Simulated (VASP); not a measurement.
# AgAu3 (Pm-3m) in VASP: a series of runs

The runs below take AgAu3 through single point, with PBEsol.

All numbers are computed with VASP 6.6.1; they aren't measurements. Logs are shortened: lines on timing, memory, paths and dates and some standing lists are left out, and cuts for length are marked.

### 1 The cell of the first run

Symmetry: Pm-3m, No. 221, cubic system. Conventional cell: a = 4.066 Å, b = 4.066 Å, c = 4.066 Å, α = 90.00°, β = 90.00°, γ = 90.00°. Au (site symmetry 4/mmm) has 8 Au at 2.88 Å and 4 Ag at 2.88 Å within 3.8 Å. Within 3.8 Å of Ag (site symmetry m-3m) lie 12 Au at 2.88 Å.

### 2 Single point, PBEsol (volume scaled by 0.96)

INCAR

```
SYSTEM = AgAu3
PREC = Accurate ; ENCUT = 520
EDIFF = 1E-7 ; ISMEAR = -1
SIGMA = 0.05 ; LREAL = .False.
LASPH = .True. ; NELM = 60
ALGO = Fast ; ISIF = 2
LWAVE = .False. ; LCHARG = .False.
GGA = PS ; NBANDS = 30
```

KPOINTS

```
Automatic mesh
0
Gamma
  7 7 7
  0 0 0
```

POSCAR

```
AgAu3
1.0
    4.0659269880      0.0000000000      0.0000000000
    0.0000000000      4.0659269880      0.0000000000
    0.0000000000      0.0000000000      4.0659269880
Au Ag
3 1
Direct
    0.0000000000      0.0000000000      0.5000000000
    0.0000000000      0.5000000000      0.0000000000
    0.5000000000      0.0000000000      0.0000000000
    0.5000000000      0.5000000000      0.5000000000
```

Potentials or basis: VASP PAW PBE potentials, release 64 (Au, Ag).

Command:

```console
$ cat potpaw_PBE.64/Au/POTCAR potpaw_PBE.64/Ag/POTCAR > POTCAR
$ mpirun -np 1 vasp_std > vasp.out
```

OUTCAR:

```text
SYSTEM = AgAu3
   PREC = Accurate
   ENCUT = 520
   EDIFF = 1E-7
   ISMEAR = -1
   LREAL = .False.
   LASPH = .True.
   NELM = 60
   ISIF = 2
   GGA = PS

 ion  position               nearest neighbor table
   1  0.000  0.000  0.500-   2 2.88   3 2.88   4 2.88   2 2.88   3 2.88   2 2.88   4 2.88   2 2.88
                             3 2.88   4 2.88   3 2.88   4 2.88
   2  0.000  0.500  0.000-   1 2.88   3 2.88   4 2.88   1 2.88   4 2.88   1 2.88   3 2.88   1 2.88
                             3 2.88   4 2.88   4 2.88   3 2.88
   3  0.500  0.000  0.000-   1 2.88   2 2.88   4 2.88   1 2.88   4 2.88   2 2.88   4 2.88   4 2.88
                             1 2.88   2 2.88   1 2.88   2 2.88
   4  0.500  0.500  0.500-   1 2.88   2 2.88   3 2.88   2 2.88   3 2.88   1 2.88   3 2.88   3 2.88
                             1 2.88   2 2.88   2 2.88   1 2.88

  LATTYP: Found a simple cubic cell.
 ALAT       =     4.0659269880

  Lattice vectors:

 A1 = (   4.0659269880,   0.0000000000,   0.0000000000)
 A2 = (   0.0000000000,   4.0659269880,   0.0000000000)
 A3 = (   0.0000000000,   0.0000000000,   4.0659269880)

Analysis of symmetry for initial positions (statically):
=====================================================================
 Subroutine PRICEL returns:
 Original cell was already a primitive cell.

 Routine SETGRP: Setting up the symmetry group for a
 simple cubic supercell.

 Subroutine GETGRP returns: Found 48 space group operations
 (whereof 48 operations were pure point group operations)
 out of a pool of 48 trial point group operations.

The static configuration has the point symmetry O_h .

Analysis of symmetry for dynamics (positions and initial velocities):
=====================================================================
 Subroutine PRICEL returns:
 Original cell was already a primitive cell.

 Routine SETGRP: Setting up the symmetry group for a
 simple cubic supercell.

 Subroutine GETGRP returns: Found 48 space group operations
 (whereof 48 operations were pure point group operations)
 out of a pool of 48 trial point group operations.

The dynamic configuration has the point symmetry O_h .

 Subroutine INISYM returns: Found 48 space group operations
 (whereof 48 operations are pure point group operations),
 and found     1 'primitive' translations

----------------------------------------------------------------------------------------

                                     Primitive cell

  volume of cell :      67.2169

  direct lattice vectors                    reciprocal lattice vectors
     4.065926988  0.000000000  0.000000000     0.245946374  0.000000000  0.000000000
     0.000000000  4.065926988  0.000000000     0.000000000  0.245946374  0.000000000
     0.000000000  0.000000000  4.065926988     0.000000000  0.000000000  0.245946374

  length of vectors
     4.065926988  4.065926988  4.065926988     0.245946374  0.245946374  0.245946374

  position of ions in fractional coordinates (direct lattice)
     0.000000000  0.000000000  0.500000000
     0.000000000  0.500000000  0.000000000
     0.500000000  0.000000000  0.000000000
     0.500000000  0.500000000  0.500000000

  ion indices of the primitive-cell ions
   primitive index   ion index
                 1           1
                 2           2
                 3           3
                 4           4

----------------------------------------------------------------------------------------

 KPOINTS: Automatic mesh

Automatic generation of k-mesh.
 Grid dimensions read from file:
 generate k-points for:    7    7    7

 Generating k-lattice:

  Cartesian coordinates                     Fractional coordinates (reciprocal lattice)
     0.035135196  0.000000000  0.000000000     0.142857143  0.000000000  0.000000000
     0.000000000  0.035135196  0.000000000     0.000000000  0.142857143  0.000000000
     0.000000000  0.000000000  0.035135196     0.000000000  0.000000000  0.142857143

  Length of vectors
     0.035135196  0.035135196  0.035135196

  Shift w.r.t. Gamma in fractional coordinates (k-lattice)
     0.000000000  0.000000000  0.000000000

 Subroutine IBZKPT returns following result:
 ===========================================

 Found     20 irreducible k-points:

 Following reciprocal coordinates:
            Coordinates               Weight
  0.000000  0.000000  0.000000      1.000000
  0.142857  0.000000  0.000000      6.000000
  0.285714  0.000000  0.000000      6.000000
  0.428571  0.000000  0.000000      6.000000
  0.142857  0.142857  0.000000     12.000000
  0.285714  0.142857  0.000000     24.000000
[... 12 lines left out ...]
  0.428571  0.428571  0.285714     24.000000
  0.428571  0.428571  0.428571      8.000000
   k-points           NKPTS =     20   k-points in BZ     NKDIM =     20   number of bands    NBANDS=     30
   number of dos      NEDOS =    301   number of ions     NIONS =      4
   total plane-waves  NPLWV =  27000
   dimension x,y,z NGX =    30 NGY =   30 NGZ =   30
   dimension x,y,z NGXF=    60 NGYF=   60 NGZF=   60
   ions per type =               3   1
   NGX,Y,Z   is equivalent  to a cutoff of  12.27, 12.27, 12.27 a.u.
   NGXF,Y,Z  is equivalent  to a cutoff of  24.53, 24.53, 24.53 a.u.
 SYSTEM =  AgAu3
   PREC   = accura    normal or accurate (medium, high low for compatibility)
   ISTART =      0    job   : 0-new  1-cont  2-samecut
   ICHARG =      2    charge: 1-file 2-atom 10-const
   ISPIN  =      1    spin polarized calculation?
   LNONCOLLINEAR =      F non collinear calculations
   LSORBIT =      F    spin-orbit coupling
   LASPH  =      T    aspherical Exc in radial PAW
   ENCUT  =  520.0 eV  38.22 Ry    6.18 a.u.   7.56  7.56  7.56*2*pi/ulx,y,z
   NELM   =     60;   NELMIN=  2; NELMDL= -5     # of ELM steps
   EDIFF  = 0.1E-06   stopping-criterion for ELM
   LREAL  =      F    real-space projection
   EDIFFG = 0.1E-05   stopping-criterion for IOM
   NSW    =      0    number of steps for IOM
   IBRION =     -1    ionic relax: 0-MD 1-quasi-New 2-CG
   NFREE  =      0    steps in history (QN), initial steepest desc. (CG)
   ISIF   =      2    stress and relaxation
   ISYM   =      2    0-nonsym 1-usesym 2-fastsym
   POTIM  = 0.5000    time-step for ionic-motion
   TEBEG  =    0.0;   TEEND  =   0.0 temperature during run
   PSTRESS=    0.0 pullay stress
   NELECT =      44.0000    total number of electrons
   NUPDOWN=      -1.0000    fix difference up-down
   EMIN   =  10.00;   EMAX   =-10.00  energy-range for DOS
   EFERMI =   0.00;   METHOD = LEGACY
   ISMEAR =    -1;   SIGMA  =   0.05  broadening in eV -4-tet -1-fermi 0-gaus
   EFERMI_NEDOS =   21; number of points for ismear=-14 and -15
   IALGO  =     68    algorithm
   IMIX   =      4    mixing-type and parameters
     AMIX     =   0.40;   BMIX     =  1.00
     AMIX_MAG =   1.60;   BMIX_MAG =  1.00
  volume/ion in A,a.u.               =      16.80       113.40
  Fermi-wavevector in a.u.,A,eV,Ry     =   1.421454  2.686159 27.491000  2.020532
  Thomas-Fermi vector in A             =   2.542262
   LORBIT       =      0    0 simple, 1 ext, 2 COOP (PROOUT), +10 PAW based schemes
   GGA     = PS    functional components
   LHFCALC =     F    Hartree Fock is set to
   AEXX    =    0.0000 exact exchange contribution
   IVDW    =     0    specifies the selected vdW correction
   LEPSILON=     F    determine dielectric tensor
   LRPA    =     F    only Hartree local field effects (RPA)
 non-spin polarized calculation
 RMM-DIIS sequential band-by-band and
  energy-cutoff  :      520.00
  volume of cell :       67.22
 maximum number of plane-waves:      1839
 NGX is ok and might be reduce to    30
   NGX = 15   NGY = 15   NGZ = 15

 number of electron      43.9999985 magnetization

 Free energy of the ion-electron system (eV)
  ---------------------------------------------------
  ext. energy  EPLUGINS =         0.00000000
  ---------------------------------------------------
  free energy    TOTEN  =       -15.25527454 eV

  energy without entropy =      -15.24107551  energy(sigma->0) =      -15.24817503

 E-fermi :   9.0798     XC(G=0): -12.8549

 val. band max:        9.0242877591   @ k =   0.4286   0.4286   0.0000
 cond. band min:       9.1082268138   @ k =   0.2857   0.2857   0.0000
 fundamental gap:      0.0839390547
 Fermi energy:         9.0797755777

 k-point     1 :       0.0000    0.0000    0.0000
  band No.  band energies     occupation
      1      -0.3674      2.00000
      2       2.1992      2.00000
      3       2.2478      2.00000
      4       2.2478      2.00000
      5       2.5001      2.00000
      6       2.5001      2.00000
[... 22 lines left out ...]
     29      19.3462      0.00000
     30      19.4311      0.00000

 k-point     2 :       0.1429    0.0000    0.0000
  band No.  band energies     occupation
      1      -0.1346      2.00000
      2       2.3122      2.00000
      3       2.3606      2.00000
      4       2.4027      2.00000
      5       2.5831      2.00000
      6       2.6275      2.00000
[... 22 lines left out ...]
     29      19.0039      0.00000
     30      19.0479      0.00000

 k-point     3 :       0.2857    0.0000    0.0000
  band No.  band energies     occupation
      1       0.5294      2.00000
      2       2.4894      2.00000
      3       2.7303      2.00000
      4       2.8113      2.00000
      5       2.8211      2.00000
      6       3.0075      2.00000
[... 22 lines left out ...]
     29      18.4183      0.00000
     30      18.9606      0.00000

 k-point     4 :       0.4286    0.0000    0.0000
  band No.  band energies     occupation
      1       1.4401      2.00000
      2       2.4424      2.00000
      3       3.1229      2.00000
      4       3.1766      2.00000
      5       3.2450      2.00000
      6       3.6326      2.00000
[... 22 lines left out ...]
     29      18.0768      0.00000
     30      18.8275      0.00000

 k-point     5 :       0.1429    0.1429    0.0000
  band No.  band energies     occupation
      1       0.0906      2.00000
      2       2.4535      2.00000
      3       2.4691      2.00000
      4       2.4889      2.00000
      5       2.6987      2.00000
      6       2.7127      2.00000
[... 22 lines left out ...]
     29      19.4322      0.00000
     30      19.4763      0.00000
[... 394 lines left out ...]
     29      21.5238      0.00000
     30      21.5345      0.00000

 k-point    18 :       0.4286    0.2857    0.2857
  band No.  band energies     occupation
      1       2.0019      2.00000
      2       2.4716      2.00000
      3       2.7366      2.00000
      4       2.8970      2.00000
      5       3.9623      2.00000
      6       3.9862      2.00000
[... 22 lines left out ...]
     29      22.1814      0.00000
     30      22.2578      0.00000

 k-point    19 :       0.4286    0.4286    0.2857
  band No.  band energies     occupation
      1       2.0868      2.00000
      2       2.3122      2.00000
      3       2.4031      2.00000
      4       2.6806      2.00000
      5       4.1650      2.00000
      6       4.2527      2.00000
[... 22 lines left out ...]
     29      22.8097      0.00000
     30      23.5620      0.00000

 k-point    20 :       0.4286    0.4286    0.4286
  band No.  band energies     occupation
      1       1.9598      2.00000
      2       2.0745      2.00000
      3       2.0745      2.00000
      4       2.4246      2.00000
      5       4.3512      2.00000
      6       4.3565      2.00000
[... 22 lines left out ...]
     29      23.5548      0.00000
     30      23.6384      0.00000

------------------------ aborting loop because EDIFF is reached ----------------------------------------

  FORCE on cell =-STRESS in cart. coord.  units (eV):
  Direction    XX          YY          ZZ          XY          YZ          ZX
  --------------------------------------------------------------------------------------
  -------------------------------------------------------------------------------------
  Total        0.0698841      0.0698841      0.0698841      0.0000000      0.0000000     -0.0000000
  in kB        1.6657519      1.6657519      1.6657519      0.0000000      0.0000000     -0.0000000
  external PRESSURE =       1.6657519 kB  Pullay stress =       0.0000000 kB

 VOLUME and BASIS-vectors are now :
 -----------------------------------------------------------------------------
  energy-cutoff  :      520.00
  volume of cell :       67.22
      direct lattice vectors                 reciprocal lattice vectors
     4.065926988  0.000000000  0.000000000     0.245946374  0.000000000  0.000000000
     0.000000000  4.065926988  0.000000000     0.000000000  0.245946374  0.000000000
     0.000000000  0.000000000  4.065926988     0.000000000  0.000000000  0.245946374

 POSITION                                       TOTAL-FORCE (eV/Angst)
 -----------------------------------------------------------------------------------
      0.00000      0.00000      2.03296         0.000000      0.000000      0.000000
      0.00000      2.03296      0.00000         0.000000      0.000000      0.000000
      2.03296      0.00000      0.00000         0.000000      0.000000      0.000000
      2.03296      2.03296      2.03296         0.000000      0.000000      0.000000
 -----------------------------------------------------------------------------------
    total drift:                                0.000000     -0.000000      0.000000

  FREE ENERGIE OF THE ION-ELECTRON SYSTEM (eV)
  ---------------------------------------------------
  free  energy   TOTEN  =       -15.2552745436 eV

  energy  without entropy=      -15.2410755078  energy(sigma->0) =      -15.24817503
```

Run time: 44 s. Hardware: 1 thread of AMD EPYC 9R45 (Zen 5), shared host; peak memory 0.15 GiB.

Results:

```yaml
Free_energy: -15.2553 eV
Pressure: 0.2 GPa
Band_gap_on_the_k_mesh: zero (band 22 reaches 10.33 eV, above the bottom of band 23 at 8.96 eV)
```

Levels at points of the mesh, in eV from the Fermi level:
| k point | band 19 | band 20 | band 21 | band 22 | band 23 | band 24 | band 25 | band 26 |
| --- | --- | --- | --- | --- | --- | --- | --- | --- |
| (0.00, 0.00, 0.00) | -1.49 | -1.49 | -1.49 | 1.23 | 1.23 | 1.23 | 5.73 | 5.73 |

Caveat: the PAW data sets were made with another functional, which shifts forces and pressure a little; spin-orbit coupling is left out, which moves the levels of the heavy elements.

[end of part 1 of 2]
